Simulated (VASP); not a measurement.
# GaFe (P-6m2) in VASP: single point with PBEsol

Aim: the single point of GaFe with PBEsol.

Program: VASP 6.6.1. These are calculated values, not measurements. Logs are shortened: lines on timing, memory, paths and dates and some standing lists are left out, and cuts for length are marked.

### Step 1. The cell of the first run

It takes space group P-6m2 (No. 187, hexagonal). Conventional cell: a = 2.748 Å, b = 2.748 Å, c = 4.031 Å, α = 90.00°, β = 90.00°, γ = 120.00°. Within 3.4 Å of Ga (site symmetry -6m2) lie 6 Fe at 2.56 Å and 6 Ga at 2.75 Å. Fe (site symmetry -6m2) has 6 Ga at 2.56 Å and 6 Fe at 2.75 Å within 3.4 Å.

### Step 2. Single point, PBEsol, collinear spin, ferromagnetic start

File INCAR:

```
SYSTEM = GaFe
ALGO = Normal ; EDIFF = 1E-6
ENCUT = 600 ; GGA = PS
GGA_COMPAT = .False. ; ISIF = 2
ISMEAR = -1 ; ISPIN = 2
LASPH = .True. ; LCHARG = .False.
LMAXMIX = 4 ; LORBIT = 11
LREAL = .False. ; LWAVE = .False.
MAGMOM = 0 2.4 ; NBANDS = 22
NELM = 200 ; PREC = Accurate
SIGMA = 0.15
```

File KPOINTS:

```
k-points
0
Gamma
  14 14 8
  0 0 0
```

File POSCAR:

```
GaFe
1.0
    2.7481310000      0.0000000000      0.0000000000
   -1.3740655000      2.3799512589      0.0000000000
    0.0000000000      0.0000000000      4.0307820000
Ga Fe
1 1
Direct
    0.0000000000      0.0000000000      0.5000000000
    0.6666666667      0.3333333333      0.0000000000
```

Potentials or basis: VASP PAW PBE potentials, release 64 (Ga_d, Fe).

The run is started by

```bash
$ cat potpaw_PBE.64/Ga_d/POTCAR potpaw_PBE.64/Fe/POTCAR > POTCAR
$ mpirun -np 1 vasp_std > vasp.out
```

OUTCAR:

```text
SYSTEM = GaFe
   EDIFF = 1E-6
   ENCUT = 600
   GGA = PS
   ISIF = 2
   ISMEAR = -1
   ISPIN = 2
   LASPH = .True.
   LORBIT = 11
   LREAL = .False.
   NELM = 200
   PREC = Accurate

 ion  position               nearest neighbor table
   1  0.000  0.000  0.500-   2 2.56   2 2.56   2 2.56   2 2.56   2 2.56   2 2.56
   2  0.667  0.333  0.000-   1 2.56   1 2.56   1 2.56   1 2.56   1 2.56   1 2.56

  LATTYP: Found a hexagonal cell.
 ALAT       =     2.7481310000
 C/A-ratio  =     1.4667357560

  Lattice vectors:

 A1 = (   2.7481310000,   0.0000000000,   0.0000000000)
 A2 = (  -1.3740655000,   2.3799512589,   0.0000000000)
 A3 = (   0.0000000000,   0.0000000000,   4.0307820000)

Analysis of symmetry for initial positions (statically):
=====================================================================
 Subroutine PRICEL returns:
 Original cell was already a primitive cell.

 Routine SETGRP: Setting up the symmetry group for a
 hexagonal supercell.

 Subroutine GETGRP returns: Found 12 space group operations
 (whereof 12 operations were pure point group operations)
 out of a pool of 24 trial point group operations.

The static configuration has the point symmetry D_3h.

Analysis of symmetry for dynamics (positions and initial velocities):
=====================================================================
 Subroutine PRICEL returns:
 Original cell was already a primitive cell.

 Routine SETGRP: Setting up the symmetry group for a
 hexagonal supercell.

 Subroutine GETGRP returns: Found 12 space group operations
 (whereof 12 operations were pure point group operations)
 out of a pool of 24 trial point group operations.

The dynamic configuration has the point symmetry D_3h.

Analysis of structural, dynamic, and magnetic symmetry:
=====================================================================
 Subroutine PRICEL returns:
 Original cell was already a primitive cell.

 Routine SETGRP: Setting up the symmetry group for a
 hexagonal supercell.

 Subroutine GETGRP returns: Found 12 space group operations
 (whereof 12 operations were pure point group operations)
 out of a pool of 24 trial point group operations.

The overall configuration has the point symmetry D_3h.

 Subroutine INISYM returns: Found 12 space group operations
 (whereof 12 operations are pure point group operations),
 and found     1 'primitive' translations

----------------------------------------------------------------------------------------

[... 114 lines left out ...]
  Fermi-wavevector in a.u.,A,eV,Ry     =   1.517573  2.867798 31.334606  2.303029
  Thomas-Fermi vector in A             =   2.626810
   LORBIT       =     11    0 simple, 1 ext, 2 COOP (PROOUT), +10 PAW based schemes
   GGA     = PS    functional components
   LHFCALC =     F    Hartree Fock is set to
   AEXX    =    0.0000 exact exchange contribution
   IVDW    =     0    specifies the selected vdW correction
   LEPSILON=     F    determine dielectric tensor
   LRPA    =     F    only Hartree local field effects (RPA)
 spin polarized calculation
  energy-cutoff  :      600.00
  volume of cell :       26.36
 maximum number of plane-waves:       917
 NGX is ok and might be reduce to    24
   NGX = 11   NGY = 11   NGZ = 17

 number of electron      21.0000001 magnetization       1.9892794

 Free energy of the ion-electron system (eV)
  ---------------------------------------------------
  ext. energy  EPLUGINS =         0.00000000
  ---------------------------------------------------
  free energy    TOTEN  =       -12.49486090 eV

  energy without entropy =      -12.37125531  energy(sigma->0) =      -12.43305810

 E-fermi :   6.7481     XC(G=0): -12.7644

 val. band max:        6.7431626337   @ k =   0.0714   0.0000   0.3750
 cond. band min:       6.7534691807   @ k =   0.0714   0.0000   0.5000
 fundamental gap:      0.0103065471
 Fermi energy:         6.7481324870

 spin component 1

 k-point     1 :       0.0000    0.0000    0.0000
  band No.  band energies     occupation
      1      -8.1638      1.00000
      2      -8.1133      1.00000
      3      -8.1133      1.00000
      4      -7.8244      1.00000
      5      -7.8244      1.00000
      6      -4.7941      1.00000
[... 589 lines left out ...]
     21      33.0387      0.00000
     22      33.8735      0.00000

 [... further k-points ...]

 spin component 2

 k-point     1 :       0.0000    0.0000    0.0000
  band No.  band energies     occupation
      1      -8.1917      1.00000
      2      -8.1284      1.00000
      3      -8.1284      1.00000
      4      -7.8395      1.00000
      5      -7.8395      1.00000
      6      -4.8007      1.00000
[... 589 lines left out ...]
     21      33.0857      0.00000
     22      33.9618      0.00000

 [... further k-points ...]

------------------------ aborting loop because EDIFF is reached ----------------------------------------

  FORCE on cell =-STRESS in cart. coord.  units (eV):
  Direction    XX          YY          ZZ          XY          YZ          ZX
  --------------------------------------------------------------------------------------
  -------------------------------------------------------------------------------------
  Total       -1.0136179     -1.0136179     -1.2507431      0.0000000      0.0000000      0.0000000
  in kB      -61.6013245    -61.6013245    -76.0123039      0.0000000      0.0000000      0.0000000
  external PRESSURE =     -66.4049843 kB  Pullay stress =       0.0000000 kB

 VOLUME and BASIS-vectors are now :
 -----------------------------------------------------------------------------
  energy-cutoff  :      600.00
  volume of cell :       26.36
      direct lattice vectors                 reciprocal lattice vectors
     2.748131000  0.000000000  0.000000000     0.363883672  0.210088336  0.000000000
    -1.374065500  2.379951259  0.000000000     0.000000000  0.420176672  0.000000000
     0.000000000  0.000000000  4.030782000     0.000000000  0.000000000  0.248090817

 POSITION                                       TOTAL-FORCE (eV/Angst)
 -----------------------------------------------------------------------------------
      0.00000      0.00000      2.01539         0.000000      0.000000      0.000000
      1.37407      0.79332      0.00000         0.000000      0.000000      0.000000
 -----------------------------------------------------------------------------------
    total drift:                                0.000000     -0.000000      0.000000

  FREE ENERGIE OF THE ION-ELECTRON SYSTEM (eV)
  ---------------------------------------------------
  free  energy   TOTEN  =       -12.4948608977 eV

  energy  without entropy=      -12.3712553103  energy(sigma->0) =      -12.43305810

 total charge

# of ion       s       p       d       tot
------------------------------------------
    1        0.913   0.843  10.018  11.774
    2        0.392   0.455   6.268   7.115
--------------------------------------------------
tot          1.305   1.298  16.286  18.889

 magnetization (x)

# of ion       s       p       d       tot
------------------------------------------
    1       -0.021  -0.060  -0.001  -0.082
    2        0.000  -0.013   2.110   2.097
--------------------------------------------------
tot         -0.021  -0.073   2.109   2.015
```

OSZICAR:

```text
N       E                     dE             d eps       ncg     rms          rms(c)
DAV:   1     0.117865331791E+03    0.11787E+03   -0.10100E+04 11598   0.178E+03
DAV:   2    -0.375561057289E+01   -0.12162E+03   -0.11311E+03 10770   0.327E+02
DAV:   3    -0.139834625129E+02   -0.10228E+02   -0.99930E+01 12072   0.789E+01
DAV:   4    -0.141310579594E+02   -0.14760E+00   -0.14752E+00 12056   0.101E+01
DAV:   5    -0.141330695211E+02   -0.20116E-02   -0.20115E-02 13026   0.116E+00    0.120E+01
DAV:   6    -0.154426105518E+02   -0.13095E+01   -0.26187E+01 12358   0.511E+01    0.168E+01
DAV:   7    -0.125206793336E+02    0.29219E+01   -0.13759E+01 12630   0.365E+01    0.295E+00
DAV:   8    -0.124995327723E+02    0.21147E-01   -0.14605E-01 13534   0.306E+00    0.151E+00
DAV:   9    -0.124958331270E+02    0.36996E-02   -0.27462E-02 14684   0.140E+00    0.737E-01
DAV:  10    -0.124955211801E+02    0.31195E-03   -0.61913E-03 15632   0.680E-01    0.282E-01
DAV:  11    -0.124949819499E+02    0.53923E-03   -0.60552E-04 14656   0.205E-01    0.123E-01
DAV:  12    -0.124948706832E+02    0.11127E-03   -0.15859E-04 16596   0.997E-02    0.588E-02
DAV:  13    -0.124948597020E+02    0.10981E-04   -0.11574E-05 13048   0.366E-02    0.169E-02
DAV:  14    -0.124948612418E+02   -0.15398E-05   -0.15089E-06  8396   0.118E-02    0.101E-02
DAV:  15    -0.124948608977E+02    0.34414E-06   -0.46612E-07  5856   0.516E-03
   1 F= -.12494861E+02 E0= -.12433058E+02  d E =-.123606E+00  mag=     1.9895
```

It took 72 s on 1 thread of Intel Xeon Platinum 8488C (Sapphire Rapids), shared host; peak memory 0.26 GiB.

Results:

- Free energy: -12.4949 eV
- Pressure: -6.6 GPa
- Net moment: 1.99 μB per cell
- Site moments: Ga -0.08; Fe +2.10 μB
- Valence electrons inside the program's atomic spheres: Ga 11.77; Fe 7.12

Stress tensor (GPa, compression positive):
```
-6.16  0.00  0.00
 0.00 -6.16  0.00
 0.00  0.00 -7.60
```

Levels at points of the mesh, in eV from the Fermi level:
Spin up:
| k point | band 9 | band 10 | band 11 | band 12 | band 13 | band 14 | band 15 | band 16 |
| --- | --- | --- | --- | --- | --- | --- | --- | --- |
| (0.00, 0.00, 0.00) | -2.09 | -2.09 | -1.46 | -1.46 | 2.88 | 13.77 | 13.77 | 16.81 |
| (0.50, 0.00, 0.00) | -3.06 | -1.71 | -0.64 | 0.42 | 5.08 | 6.08 | 7.40 | 8.29 |
| (0.00, 0.00, 0.50) | -2.04 | -2.04 | -1.51 | -1.51 | 11.37 | 12.51 | 14.19 | 14.19 |
| (0.50, 0.00, 0.50) | -1.95 | -1.83 | -0.68 | -0.63 | 0.73 | 3.74 | 9.33 | 12.24 |
Spin down:
```
           k point  band 5  band 6  band 7  band 8  band 9  band 10  band 11  band 12  band 13  band 14
(0.00, 0.00, 0.00)  -14.59  -11.55   -2.72   -2.13   -0.13    -0.13     0.77     0.77     3.83    13.82
(0.50, 0.00, 0.00)  -14.50   -5.30   -4.61   -2.09   -1.57     0.45     1.59     2.10     5.41     6.19
(0.00, 0.00, 0.50)  -14.59  -10.28   -6.95   -1.14   -0.06    -0.06     0.70     0.70    11.48    12.91
(0.50, 0.00, 0.50)  -14.50   -4.93   -3.63   -2.63   -0.65    -0.01     0.08     1.59     2.24     4.83
```

Caveat: the cell stands under tension; the PAW data sets were made with another functional, which shifts forces and pressure a little.
